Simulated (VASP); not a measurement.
The cell holds one Ag (fcc) (110) slab, with vacuum along c, ions free to move until forces fall under 0.03 eV/Å, no reconstruction beyond this cell, dipole correction on.

Input:

```
CELL_PARAMETERS angstrom
      2.93271     0.00000     0.00000
      0.00000     4.14747     0.00000
      0.00000     0.00000    29.87431
ATOMIC_POSITIONS crystal
  Ag 0.00000 0.00000 0.28098
  Ag 0.50000 0.50000 0.32597
  Ag 0.00000 0.00000 0.37733
  Ag 0.50000 0.50000 0.42585
  Ag 0.00000 0.00000 0.47552
  Ag 0.50000 0.50000 0.52448
  Ag 0.00000 0.00000 0.57415
  Ag 0.50000 0.50000 0.62267
  Ag 0.00000 0.00000 0.67403
  Ag 0.50000 0.50000 0.71902
```

All values below come from PBE GGA, VASP's PBE PAW potentials (set 64) (plane waves; VASP). Numerical set-up: 400 eV cut-off, 9×7×1 Γ-centred mesh, first-order Methfessel-Paxton smearing of 0.10 eV, potentials Ag.

Slab and bulk use different k-meshes, so the surface energy is good to a few per cent at best.

- surface energy = 52 meV/Å²
- work function = 4.25 eV
- band gap (on the k-mesh) = none (metal, semimetal or under 0.01 eV)

Measured: work function 4.10 eV (computed value off by +0.15 eV), as given by Abhirup Patra et al., Proceedings of the National Academy of Sciences (2017), arXiv:1702.08515.

The cell is a thin slab with vacuum, built from Ag (fcc): (110) face.
